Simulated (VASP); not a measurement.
# MgB2C2 in VASP: further runs

MgB2C2 is run at these levels: PBE0; tasks: single point.

Program: VASP 6.6.1. These are calculated values, not measurements. Logs are shortened: lines on timing, memory, paths and dates and some standing lists are left out, and cuts for length are marked.

### Step 1. The cell of the first run

The cell holds a repeated cell, 60 atoms: a = 8.528 Å, b = 8.528 Å, c = 8.298 Å, α = 90.00°, β = 90.00°, γ = 65.56°.

### Step 2. Single point, PBE0

Input file POSCAR:

```
MgB2C2
1.0
    4.6171364700      7.1705446600      0.0000000000
   -4.6171364700      7.1705446600      0.0000000000
    0.0000000000      0.0000000000      8.2977687400
Mg B C
12 24 24
Direct
    0.0000000000      0.5000000000      0.1666666667
    0.5000000000      0.0000000000      0.1666666667
    0.0000000000      0.0000000000      0.0000000000
    0.5000000000      0.5000000000      0.0000000000
    0.0000000000      0.5000000000      0.5000000000
    0.5000000000      0.0000000000      0.5000000000
    0.0000000000      0.0000000000      0.3333333333
    0.5000000000      0.5000000000      0.3333333333
    0.0000000000      0.5000000000      0.8333333333
    0.5000000000      0.0000000000      0.8333333333
    0.0000000000      0.0000000000      0.6666666667
    0.5000000000      0.5000000000      0.6666666667
    0.3035181403      0.4275845912      0.1666666667
    0.8035181403      0.9275845912      0.1666666667
    0.1964818597      0.0724154088      0.1666666667
    0.6964818597      0.5724154088      0.1666666667
    0.4275845912      0.8035181403      0.0000000000
    0.9275845912      0.3035181403      0.0000000000
    0.0724154088      0.6964818597      0.0000000000
    0.5724154088      0.1964818597      0.0000000000
    0.3035181403      0.4275845912      0.5000000000
    0.8035181403      0.9275845912      0.5000000000
    0.1964818597      0.0724154088      0.5000000000
    0.6964818597      0.5724154088      0.5000000000
    0.4275845912      0.8035181403      0.3333333333
    0.9275845912      0.3035181403      0.3333333333
    0.0724154088      0.6964818597      0.3333333333
    0.5724154088      0.1964818597      0.3333333333
    0.3035181403      0.4275845912      0.8333333333
    0.8035181403      0.9275845912      0.8333333333
    0.1964818597      0.0724154088      0.8333333333
    0.6964818597      0.5724154088      0.8333333333
    0.4275845912      0.8035181403      0.6666666667
    0.9275845912      0.3035181403      0.6666666667
    0.0724154088      0.6964818597      0.6666666667
    0.5724154088      0.1964818597      0.6666666667
    0.0051985036      0.2148282261      0.1666666667
    0.5051985036      0.7148282261      0.1666666667
    0.4948014964      0.2851717739      0.1666666667
    0.9948014964      0.7851717739      0.1666666667
    0.2148282261      0.5051985036      0.0000000000
    0.7148282261      0.0051985036      0.0000000000
    0.2851717739      0.9948014964      0.0000000000
    0.7851717739      0.4948014964      0.0000000000
    0.0051985036      0.2148282261      0.5000000000
    0.5051985036      0.7148282261      0.5000000000
    0.4948014964      0.2851717739      0.5000000000
    0.9948014964      0.7851717739      0.5000000000
    0.2148282261      0.5051985036      0.3333333333
    0.7148282261      0.0051985036      0.3333333333
    0.2851717739      0.9948014964      0.3333333333
    0.7851717739      0.4948014964      0.3333333333
    0.0051985036      0.2148282261      0.8333333333
    0.5051985036      0.7148282261      0.8333333333
    0.4948014964      0.2851717739      0.8333333333
    0.9948014964      0.7851717739      0.8333333333
    0.2148282261      0.5051985036      0.6666666667
    0.7148282261      0.0051985036      0.6666666667
    0.2851717739      0.9948014964      0.6666666667
    0.7851717739      0.4948014964      0.6666666667
```

Input file INCAR.step1:

```
PREC = Accurate
ENCUT = 520
EDIFF = 1E-5
ISMEAR = 0
SIGMA = 0.01
LREAL = Auto
LASPH = T
NELM = 100
ALGO = Normal
ISIF = 2
LWAVE = T
LCHARG = F
GGA = PE
NBANDS = 132
LUSENCCL = F
```

Input file INCAR.step2:

```
PREC = Accurate
ENCUT = 520
EDIFF = 1E-6
ISMEAR = 0
SIGMA = 0.01
LREAL = Auto
LASPH = T
NELM = 100
ALGO = Normal
ISIF = 2
LWAVE = F
LCHARG = F
GGA = PE
LHFCALC = T
AEXX = 0.25
PRECFOCK = Fast
ISTART = 1
NBANDS = 132
LUSENCCL = F
```

Input file KPOINTS:

```
regular mesh
0
Gamma
  1 1 1
```

Potentials or basis: VASP PAW PBE potentials, release 64 (Mg, B, C).

Launch:

```console
> cat potpaw_PBE.64/Mg/POTCAR potpaw_PBE.64/B/POTCAR potpaw_PBE.64/C/POTCAR > POTCAR
> cp INCAR.step1 INCAR
> mpirun -np 1 vasp_gam > vasp.out
> cp INCAR.step2 INCAR
> mpirun -np 1 vasp_gam > vasp.out
```

OUTCAR:

```text
PREC = Accurate
   ENCUT = 520
   EDIFF = 1E-6
   ISMEAR = 0
   LREAL = Auto
   LASPH = T
   NELM = 100
   ISIF = 2
   GGA = PE
   LHFCALC = T
   AEXX = 0.25
   PRECFOCK = Fast
   ISTART = 1

 ion  position               nearest neighbor table
   1  0.000  0.500  0.167-  49 2.31  52 2.31  41 2.31  44 2.31  13 2.40  16 2.40  37 2.41  40 2.41
                            26 2.44  27 2.44  18 2.44  19 2.44   5 2.77   9 2.77
   2  0.500  0.000  0.167-  50 2.31  51 2.31  42 2.31  43 2.31  14 2.40  15 2.40  38 2.41  39 2.41
                            25 2.44  28 2.44  17 2.44  20 2.44   6 2.77  10 2.77
   3  0.000  0.000  0.000-  37 2.31  40 2.31  53 2.31  56 2.31  18 2.40  19 2.40  42 2.41  43 2.41
                            30 2.44  31 2.44  14 2.44  15 2.44   7 2.77  11 2.77
   4  0.500  0.500  0.000-  38 2.31  39 2.31  54 2.31  55 2.31  17 2.40  20 2.40  41 2.41  44 2.41
                            29 2.44  32 2.44  13 2.44  16 2.44   8 2.77  12 2.77
   5  0.000  0.500  0.500-  49 2.31  52 2.31  57 2.31  60 2.31  21 2.40  24 2.40  45 2.41  48 2.41
                            34 2.44  35 2.44  26 2.44  27 2.44   1 2.77   9 2.77
   6  0.500  0.000  0.500-  50 2.31  51 2.31  58 2.31  59 2.31  22 2.40  23 2.40  46 2.41  47 2.41
                            33 2.44  36 2.44  25 2.44  28 2.44   2 2.77  10 2.77
   7  0.000  0.000  0.333-  37 2.31  40 2.31  45 2.31  48 2.31  26 2.40  27 2.40  50 2.41  51 2.41
                            14 2.44  15 2.44  22 2.44  23 2.44   3 2.77  11 2.77
   8  0.500  0.500  0.333-  38 2.31  39 2.31  46 2.31  47 2.31  25 2.40  28 2.40  49 2.41  52 2.41
                            13 2.44  16 2.44  21 2.44  24 2.44   4 2.77  12 2.77
   9  0.000  0.500  0.833-  57 2.31  60 2.31  41 2.31  44 2.31  29 2.40  32 2.40  53 2.41  56 2.41
[... 53 lines left out ...]
  59  0.285  0.995  0.667-  33 1.58  31 1.58  23 1.58  10 2.31   6 2.31  11 2.41
  60  0.785  0.495  0.667-  34 1.58  32 1.58  24 1.58   9 2.31   5 2.31  12 2.41

  LATTYP: Found a base centered orthorhombic cell.
 ALAT       =     9.2342729400
 B/A-ratio  =     1.5530285290
 C/A-ratio  =     0.8985838727

  Lattice vectors:

 A1 = (   4.6171364700,  -7.1705446600,   0.0000000000)
 A2 = (   4.6171364700,   7.1705446600,   0.0000000000)
 A3 = (   0.0000000000,   0.0000000000,   8.2977687400)

Analysis of symmetry for initial positions (statically):
=====================================================================
 Subroutine PRICEL returns following result:

  LATTYP: Found a simple orthorhombic cell.
 ALAT       =     2.7659229131
 B/A-ratio  =     1.6692932577
 C/A-ratio  =     2.5924600524

  Lattice vectors:

 A1 = (   0.0000000000,   0.0000000000,   2.7659229131)
 A2 = (   4.6171364700,   0.0000000000,   0.0000000000)
[... 149 lines left out ...]
   IMIX   =      1    mixing-type and parameters
     AMIX     =   0.40;   BMIX     =  1.00
     AMIX_MAG =   1.60;   BMIX_MAG =  1.00
  volume/ion in A,a.u.               =       9.16        61.80
  Fermi-wavevector in a.u.,A,eV,Ry     =   1.153108  2.179057 18.091085  1.329657
  Thomas-Fermi vector in A             =   2.289754
   LORBIT       =      0    0 simple, 1 ext, 2 COOP (PROOUT), +10 PAW based schemes
   GGA     = PE    functional components
   LHFCALC =     T    Hartree Fock is set to
   PRECFOCK=fast      Normal, Fast or Accurate (Low or Medium for compatibility)
   ENCUT4O =  -1.0   cutoff for four orbital integrals eV
   NKREDX  =     1    reduce k-point grid by
   NKREDY  =     1    reduce k-point grid by
   NKREDZ  =     1    reduce k-point grid by
   AEXX    =    0.2500 exact exchange contribution
   HFSCREEN=    0.0000 screening length (either q_TF or 0.3 A-1)
   HFSCREENC=   0.0000 screening length for correlation (either q_TF or 0.3 A-1)
   ENCUTFOCK=  -1.0 apply spherical cutoff to Coloumb kernel
   IVDW    =     0    specifies the selected vdW correction
   LEPSILON=     F    determine dielectric tensor
   LRPA    =     F    only Hartree local field effects (RPA)
 non-spin polarized calculation
 Gauss-broadening in eV      SIGMA  =   0.01
  energy-cutoff  :      520.00
  volume of cell :      549.43
 maximum number of plane-waves:      7391
 NGX is ok and might be reduce to    64
  NGX = 32; NGY = 32; NGZ = 32

 number of electron     192.0000001 magnetization

 Free energy of the ion-electron system (eV)
  ---------------------------------------------------
  ext. energy  EPLUGINS =         0.00000000
  ---------------------------------------------------
  free energy    TOTEN  =      -485.49495949 eV

  energy without entropy =     -485.49495949  energy(sigma->0) =     -485.49495949

 E-fermi :   3.8157     XC(G=0):  -8.4444

 val. band max:        3.7282490719   @ k =   0.0000   0.0000   0.0000
 cond. band min:       7.1045031325   @ k =   0.0000   0.0000   0.0000
 fundamental gap:      3.3762540606
 Fermi energy:         3.8157206013

 k-point     1 :       0.0000    0.0000    0.0000
  band No.  band energies     occupation
      1     -12.9496      2.00000
      2     -12.3095      2.00000
      3     -11.4016      2.00000
      4     -11.4016      2.00000
      5     -11.2131      2.00000
      6     -11.2131      2.00000
[... 100 lines left out ...]
    107       9.3056      0.00000
    108       9.3056      0.00000
 [bands above 108 left out]

------------------------ aborting loop because EDIFF is reached ----------------------------------------

  FORCE on cell =-STRESS in cart. coord.  units (eV):
  Direction    XX          YY          ZZ          XY          YZ          ZX
  --------------------------------------------------------------------------------------
  -------------------------------------------------------------------------------------
  Total        1.0992740      0.1230659    -14.4034243      0.0000000      0.0000000      0.0000000
  in kB        3.2055339      0.3588658    -42.0010511      0.0000000      0.0000000      0.0000000
  external PRESSURE =     -12.8122171 kB  Pullay stress =       0.0000000 kB

 VOLUME and BASIS-vectors are now :
 -----------------------------------------------------------------------------
  energy-cutoff  :      520.00
  volume of cell :      549.43
      direct lattice vectors                 reciprocal lattice vectors
     4.617136470  7.170544660  0.000000000     0.108292229  0.069729710 -0.000000000
    -4.617136470  7.170544660  0.000000000    -0.108292229  0.069729710  0.000000000
     0.000000000  0.000000000  8.297768740     0.000000000 -0.000000000  0.120514325

 POSITION                                       TOTAL-FORCE (eV/Angst)
 -----------------------------------------------------------------------------------
     -2.30857      3.58527      1.38296        -0.000000      0.000000     -0.000000
      2.30857      3.58527      1.38296        -0.000000      0.000000     -0.000000
      0.00000      0.00000      0.00000        -0.000000      0.000000     -0.000000
      0.00000      7.17054      0.00000        -0.000000      0.000000     -0.000000
     -2.30857      3.58527      4.14888        -0.000000      0.000000     -0.000000
      2.30857      3.58527      4.14888        -0.000000      0.000000     -0.000000
[... 52 lines left out ...]
     -3.27646      9.17811      5.53185        -0.001751     -0.013194     -0.000000
      1.34068      9.17811      5.53185        -0.001751     -0.013194     -0.000000
 -----------------------------------------------------------------------------------
    total drift:                               -0.000001      0.000001      0.000002

  FREE ENERGIE OF THE ION-ELECTRON SYSTEM (eV)
  ---------------------------------------------------
  free  energy   TOTEN  =      -485.4949594928 eV

  energy  without entropy=     -485.4949594928  energy(sigma->0) =     -485.49495949
```

Wall time 3.8 min (1 × NVIDIA H100 80GB with 1 thread of AMD EPYC 7R13 (Zen 3), shared host); peak memory 1.4 GiB.

What came out:

* Free energy: -485.4950 eV
* Pressure: -1.3 GPa
* Largest force: 0.013 eV/Å
* Band gap on the k mesh: 3.38 eV

Forces on the atoms (eV/Å):
```
Mg   0.000  0.000  0.000
Mg   0.000  0.000  0.000
Mg   0.000  0.000  0.000
Mg   0.000  0.000  0.000
Mg   0.000  0.000  0.000
Mg   0.000  0.000  0.000
Mg   0.000  0.000  0.000
Mg   0.000  0.000  0.000
Mg   0.000  0.000  0.000
Mg   0.000  0.000  0.000
Mg   0.000  0.000  0.000
Mg   0.000  0.000  0.000
B   -0.001  0.001  0.000
B   -0.001  0.001  0.000
B    0.001 -0.001  0.000
B    0.001 -0.001  0.000
B    0.001  0.001  0.000
B    0.001  0.001  0.000
B   -0.001 -0.001  0.000
B   -0.001 -0.001  0.000
B   -0.001  0.001  0.000
B   -0.001  0.001  0.000
B    0.001 -0.001  0.000
B    0.001 -0.001  0.000
B    0.001  0.001  0.000
B    0.001  0.001  0.000
B   -0.001 -0.001  0.000
B   -0.001 -0.001  0.000
B   -0.001  0.001  0.000
B   -0.001  0.001  0.000
B    0.001 -0.001  0.000
B    0.001 -0.001  0.000
B    0.001  0.001  0.000
B    0.001  0.001  0.000
B   -0.001 -0.001  0.000
B   -0.001 -0.001  0.000
C   -0.002  0.013  0.000
C   -0.002  0.013  0.000
C    0.002 -0.013  0.000
C    0.002 -0.013  0.000
C    0.002  0.013  0.000
C    0.002  0.013  0.000
C   -0.002 -0.013  0.000
C   -0.002 -0.013  0.000
C   -0.002  0.013  0.000
C   -0.002  0.013  0.000
C    0.002 -0.013  0.000
C    0.002 -0.013  0.000
C    0.002  0.013  0.000
C    0.002  0.013  0.000
C   -0.002 -0.013  0.000
C   -0.002 -0.013  0.000
C   -0.002  0.013  0.000
C   -0.002  0.013  0.000
C    0.002 -0.013  0.000
C    0.002 -0.013  0.000
C    0.002  0.013  0.000
C    0.002  0.013  0.000
C   -0.002 -0.013  0.000
C   -0.002 -0.013  0.000
```

Levels at points of the mesh, in eV from the valence-band top:
```
           k point  band 92  band 93  band 94  band 95  band 96  band 97  band 98  band 99  band 100  band 101
(0.00, 0.00, 0.00)    -0.99    -0.99    -0.69    -0.60     0.00     3.38     3.38     3.59      4.36      4.36
```

Caveat: the k points lie up to 0.81 Å⁻¹ apart; the PAW data sets were made with another functional, which shifts forces and pressure a little.

(Continued in part 2 of 3.)
